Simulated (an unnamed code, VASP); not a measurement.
# Cross-check of TiPt between VASP and the unnamed code

Wanted: the spread between two codes on one cell, functional and k mesh. The cell is taken from a series of runs on this material, whose earlier steps may have relaxed, scaled, displaced or heated it; both programs get it as it stands.

Method: plane waves, with VASP 6.6.1 beside it; PBEsol, in the unnamed code.

### Step 1. Starting point

It takes space group Pm-3m (No. 221, cubic). Conventional cell: a = 3.140 Å, b = 3.140 Å, c = 3.140 Å, α = 90.00°, β = 90.00°, γ = 90.00°. Nearest to Ti lie 8 Pt at 2.72 Å. Pt has 8 Ti at 2.72 Å nearest. Farther neighbours are not listed.

### Step 2. The unnamed code: zone-centre phonons, PBEsol

The unnamed code runs on its PAW soft_1 files.

Second derivatives magnify differences that forces hide, and they need a tight electronic threshold.

input.yaml

```yaml
crystal:
  lattice:
    - [3.1398317154, 0.0, 0.0]
    - [0.0, 3.1398317154, 0.0]
    - [0.0, 0.0, 3.1398317154]
  atoms:
    - { symbol: Ti, position: [0.5, 0.5, 0.5] }
    - { symbol: Pt, position: [0.0, 0.0, 0.0] }
kpoints:
  mp_grid: { grid: [16, 16, 16] }
hamiltonian:
  xc: pbesol
  pseudopotentials: { kind: paw, paw: { folder: soft_1 }, xc_functional: pbe }
scf:
  occupations: { method: methfessel_paxton, width: 0.2 }
output:
  eigenvalues: true
phonons:
  method: dfpt
```

Command:

```bash
$ dft run input.yaml --threads 4 --pin off --max-ram 10240MiB --backend cpu --events-out ev --progress --plain --runs-dir out
```

Numbers of over 12 decimals in the logs are rounded to 6 here.

Log:

```text
Engine: dft, aarch64-unknown-linux-gnu
Pseudopotentials: kind: paw
Pseudopotential: Ti, paw, valence charge 12, recommended cutoff 420 eV (normal), soft_1/Ti.paw
Pseudopotential: Pt, paw, valence charge 18, recommended cutoff 420 eV (normal), soft_1/Pt.paw
Functional definition: PBEsol
  exchange = pbesol_x
  correlation = pbesol_c
Crystal: 2 atoms, lattice volume = 30.954 Å³
Basis set: ecut = 420 eV, 619 PW (Γ), exchange–correlation on 48×48×48 points (8 copies of the dense FFT grid, shifted against one another)
Bands: 19, of which v1, the nominal top of the filled ones, is band 15 counted from 1 (14 counted from 0)
Symmetry: 48 space group operations
k-points: 405 of 4096 (irreducible under 8 space group operations, time reversal used)
Non-local potential: Ti, projectors of the file, l = 0: 3, l = 1: 2, l = 2: 3, l = 3: 1
Non-local potential: Pt, projectors of the file, l = 0: 3, l = 1: 2, l = 2: 2, l = 3: 1
PAW form: soft (Blöchl's): semilocal exchange-correlation on the pseudo side does not see the compensation charge
PAW frozen core: Ti, regenerated for the run's functional, and the local potential with it (the file was generated under x = pbe(κ = 0.804, μ = 0.219515), c = pbe(β = 0.066725))
PAW frozen core: Pt, regenerated for the run's functional, and the local potential with it (the file was generated under x = pbe(κ = 0.804, μ = 0.219515), c = pbe(β = 0.066725))
PAW one-centre angular grid: Ti, 590 points (default); XC on 64 Gauss nodes
PAW one-centre angular grid: Pt, 590 points (default); XC on 64 Gauss nodes
Initial density: superposition of atomic densities (chi_scale 0.1, normalization cell, long waves kept (reshape's long-wave potential 0.00 eV rms))
Initial wavefunctions: pseudopotential atomic-orbital guess
Functional: x = pbesol(κ = 0.804, μ = 0.123457), c = pbesol(β = 0.046)
SCF iter   1: F=—  HF=-14866.650301 eV  |F-HF|=—  |Δ(HF+E_count)|=         —  Δρ=3.51e-1  dr2=6.68e1  ethr=3.10e-3  ⟨swp⟩=4.5  Hψ=62319  notcnv=0
automatic band count: the SCF goes on with 23 bands, as 19 were too few: they end inside the smearing window of the response
preconditioner: auto → none  [metal: Δε(μ)=0.003 eV  Ē_g=8.199 eV  σ=0.200 eV  W_gap=0.01  n_scr=6 (ndim 8)  ℏωp=25.0 eV  f_vac=0.000  D(μ)=3.45/eV (n_scr^D=56)  sad-step TF]
SCF iter   2: F=—  HF=-14863.866035 eV  |F-HF|=—  |Δ(HF+E_count)|=    2.78e0  S|Δr|=    0.00e0  Δρ=2.72e-1  dr2=4.10e1  ethr=3.10e-3  ⟨swp⟩=2.3  Hψ=18040  notcnv=0  defer=545
SCF iter   3: F=—  HF=-14860.885789 eV  |F-HF|=—  |Δ(HF+E_count)|=    2.98e0  S|Δr|=    0.00e0  Δρ=3.55e-2  dr2=1.83e-1  ethr=3.10e-3  ⟨swp⟩=2.7  Hψ=15859  notcnv=0  defer=538
SCF iter   4: F=—  HF=-14860.860414 eV  |F-HF|=—  |Δ(HF+E_count)|=   2.54e-2  S|Δr|=    0.00e0  Δρ=8.41e-3  dr2=3.04e-2  ethr=6.10e-4  ⟨swp⟩=2.0  Hψ=14052  notcnv=0  defer=490
SCF iter   5: F=—  HF=-14860.857006 eV  |F-HF|=—  |Δ(HF+E_count)|=   3.41e-3  S|Δr|=    0.00e0  Δρ=3.53e-3  dr2=5.72e-3  ethr=1.01e-4  ⟨swp⟩=1.3  Hψ=8832  notcnv=0  defer=490
SCF iter   6: F=—  HF=-14860.856372 eV  |F-HF|=—  |Δ(HF+E_count)|=   6.34e-4  S|Δr|=    0.00e0  Δρ=1.21e-3  dr2=7.41e-4  ethr=1.91e-5  ⟨swp⟩=1.0  Hψ=8734  notcnv=0  defer=490
SCF iter   7: F=—  HF=-14860.856282 eV  |F-HF|=—  |Δ(HF+E_count)|=   9.03e-5  S|Δr|=    0.00e0  Δρ=2.42e-4  dr2=2.70e-5  ethr=2.47e-6  ⟨swp⟩=1.3  Hψ=8858  notcnv=0  defer=490
SCF iter   8: F=—  HF=-14860.856281 eV  |F-HF|=—  |Δ(HF+E_count)|=   5.40e-7  S|Δr|=    0.00e0  Δρ=3.81e-5  dr2=7.90e-7  ethr=8.98e-8  ⟨swp⟩=1.3  Hψ=9082  notcnv=0  defer=490
SCF iter   9: F=—  HF=-14860.856283 eV  |F-HF|=—  |Δ(HF+E_count)|=   1.04e-6  S|Δr|=    0.00e0  Δρ=2.05e-6  dr2=1.89e-9  ethr=2.63e-9  ⟨swp⟩=1.6  Hψ=9315  notcnv=0  defer=490
SCF iter  10: F=—  HF=-14860.856283 eV  |F-HF|=—  |Δ(HF+E_count)|=  8.22e-10  S|Δr|=    0.00e0  Δρ=4.46e-7  dr2=8.82e-11  ethr=6.31e-12  ⟨swp⟩=2.0  Hψ=11849  notcnv=0  defer=490
SCF iter  11: F=-14860.856283 eV  HF=-14860.856283 eV  |F-HF|=3.64e-12  |Δ(HF+E_count)|=  1.82e-11  S|Δr|=    0.00e0  Δρ=5.85e-8  dr2=1.46e-12  ethr=1.00e-12  ⟨swp⟩=10.0  Hψ=40938  notcnv=0
SCF 1 converged in 11 iterations: F = -14860.856283 eV  dr2 = 1.46e-12
  greatest PAW one-centre occupation: 1.000 electrons in one spin orbital (limit 2), on the Pt atom at site 1 (counted from 0), in its partial waves of l = 0
DFPT response loops at Γ: preconditioner auto → Kerker (q_TF=auto, 2.714 Å⁻¹) (partly filled bands, converged f_vac=0.000); β = 1.00, the filter's whole step (`scf.mixing.beta` (0.50) is not read by the response loops under this deck's `scf.mixing.preconditioner`; to damp them name `kerker` or `kerker_dos`, under which they read `scf.mixing.beta`, and type it under 1.00, their step now; both keys bind the ground state too); Broyden in place of MSR1
SCF converged after 11 iterations
Stability not checked: this state was not tested for a lower state beside it, because cold or Methfessel-Paxton smearing, or corrected tetrahedra, fill the levels in a way that the test cannot read (fill_not_monotonic; see scf.lower_state_search)
Free energy (F): -14860.856283 eV
Harris-Foulkes:  -14860.856283 eV  (|F-HF|=3.64e-12)
Internal energy: -14860.856786 eV  (E = F + TS)
E sigma→0 (E₀):  -14860.856408 eV
Entropy (-TS):   0.000503 eV (0.252 meV/atom)
Fermi energy:    19.307281 eV
--- Per-component energies (eV) ---
  E_band       = -307.282001
  E_kinetic    = 877.951078
  E_local      = -2373.251805  (includes V_loc(G=0)·N_el)
  E_nonlocal   = 268.044705
  E_hartree    = 915.798375
  E_xc         = -347.510174
  E_vxc        = -417.529479  (∫ρ·V_xc dr)
  E_paw        = -10363.065210  (= ΣΔE_a)
  E_vpaw       = -494.094161  (= ΣTr[D̂ρ^β])
  E_aug_tail   = 0.000952  (compensation charges beyond the density's cutoff)
  E_ewald      = -3839.251124
  E_core_change = 0.426416  (= ΣΔE_core)
  E_smearing   = 0.000503  (= −TS)
  E_closure    = -0.000000  (closes the sum)
  Σ components = -14860.856283   (vs F -14860.856283, Δ=0.00e0)
--- Band table (eV; the first three rows and the last of 405) ---
  k-point 0: bands = [... 11 lower, 16.1701, 16.1701, 16.1701, 19.9600, 19.9600, 21.6631, 21.6631, 21.6631, ... 4 higher]
  k-point 1: bands = [... 11 lower, 16.1529, 16.1529, 16.1893, 19.8997, 19.9804, 21.5261, 21.5261, 21.6301, ... 4 higher]
  k-point 2: bands = [... 11 lower, 16.1045, 16.1045, 16.2453, 19.7257, 20.0330, 21.1813, 21.1813, 21.5350, ... 4 higher]
  k-point 404: bands = [... 11 lower, 17.1977, 17.1977, 17.1977, 17.8454, 17.8454, 21.6340, 21.6340, 23.4081, ... 4 higher]
--- Phonons (Γ-DFPT): 2 representative perturbations + reference, on 405 of 4096 k-points (Σ response iterations 6) ---
  k mesh reduced under 8 symmetry operations, with k and −k counted as one. Each operation leaves every solved perturbation unchanged. A smaller set is not used because it would not reduce the number of displacements times k-points to solve
  ASR residual: 5.311e-5 → 0.000e0 eV/Å²; symmetrization residual: 2.944e-6 eV/Å²
  ASR residual per site (eV/Å²): 2.63e-6 5.31e-5
  Γ frequencies (cm⁻¹): 0.00 0.00 0.00 148.93 148.93 148.93
  non-analytic LO–TO correction: not included (Born effective charges unavailable; polar crystals: no LO–TO splitting at Γ)
```

Run time: 18 s. Hardware: 4 threads of Arm Neoverse V2, shared host; peak memory 1 GiB.

(Continued in part 2 of 2.)

[Lines on the potential files, build, host, timing and source positions are cut from VASP's logs without a mark.]

[Logs are printed without paths, hosts, clocks, repeated set-up lines and the standing remarks that a program may print on its own settings, such as how far it seeks lower states.]

[Hosts, paths, dates, database ids (printed as entryN), source tags and the programs' standing remarks are cut or masked in the printed files.]

[VASP runs that did not converge can be left out without a line of their own.]
